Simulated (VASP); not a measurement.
ZrSeS: equation of state with PBE

The system is ZrSeS.

```
CELL_PARAMETERS angstrom
3.75002 0.00000 0.00000
-1.87501 3.24762 0.00000
0.00000 0.00000 6.23482
ATOMIC_POSITIONS crystal
Zr 0.00000 0.00000 0.01251
Se 0.66667 0.33333 0.75338
S 0.33333 0.66667 0.23411
```

The cell comes from a database or a generator and needn't be the stable form of this composition.

* Program: VASP 6.6.1
* Task: equation of state
* Functional: PBE
* Potentials or basis: VASP PAW PBE potentials, release 64 (Zr_sv, Se, S)
* Cutoff: 520 eV
* k mesh: 8 × 8 × 5
* Occupations: fermi-dirac, width 0.05 eV
* Spin: no spin polarisation
* Further INCAR settings: ALGO = Normal; EDIFF = 1e-07; NBANDS = 19

The equilibrium volume is 25.49 Å³/atom and the bulk modulus at fixed shape and positions is 80 GPa. The pressure derivative of the bulk modulus is 4.1.

Energy against volume, from the lowest point:
```csv
volume (Å³/atom),energy (meV/atom)
23.792,31.43
24.298,14.80
24.804,4.52
25.311,0.00
25.817,0.68
26.323,6.06
26.829,15.68
```

All runs of the series together: 5.2 min on 1 thread of Intel(R) Xeon(R) Platinum 8488C (Sapphire Rapids) (shared host).

Caveat: the cell was scaled at fixed shape and fractional positions, which overstates the stiffness of a crystal with free parameters, most of all of layers and chains; this functional lacks dispersion, which binds the layers, so the pressure and a relaxed spacing across them are unreliable.
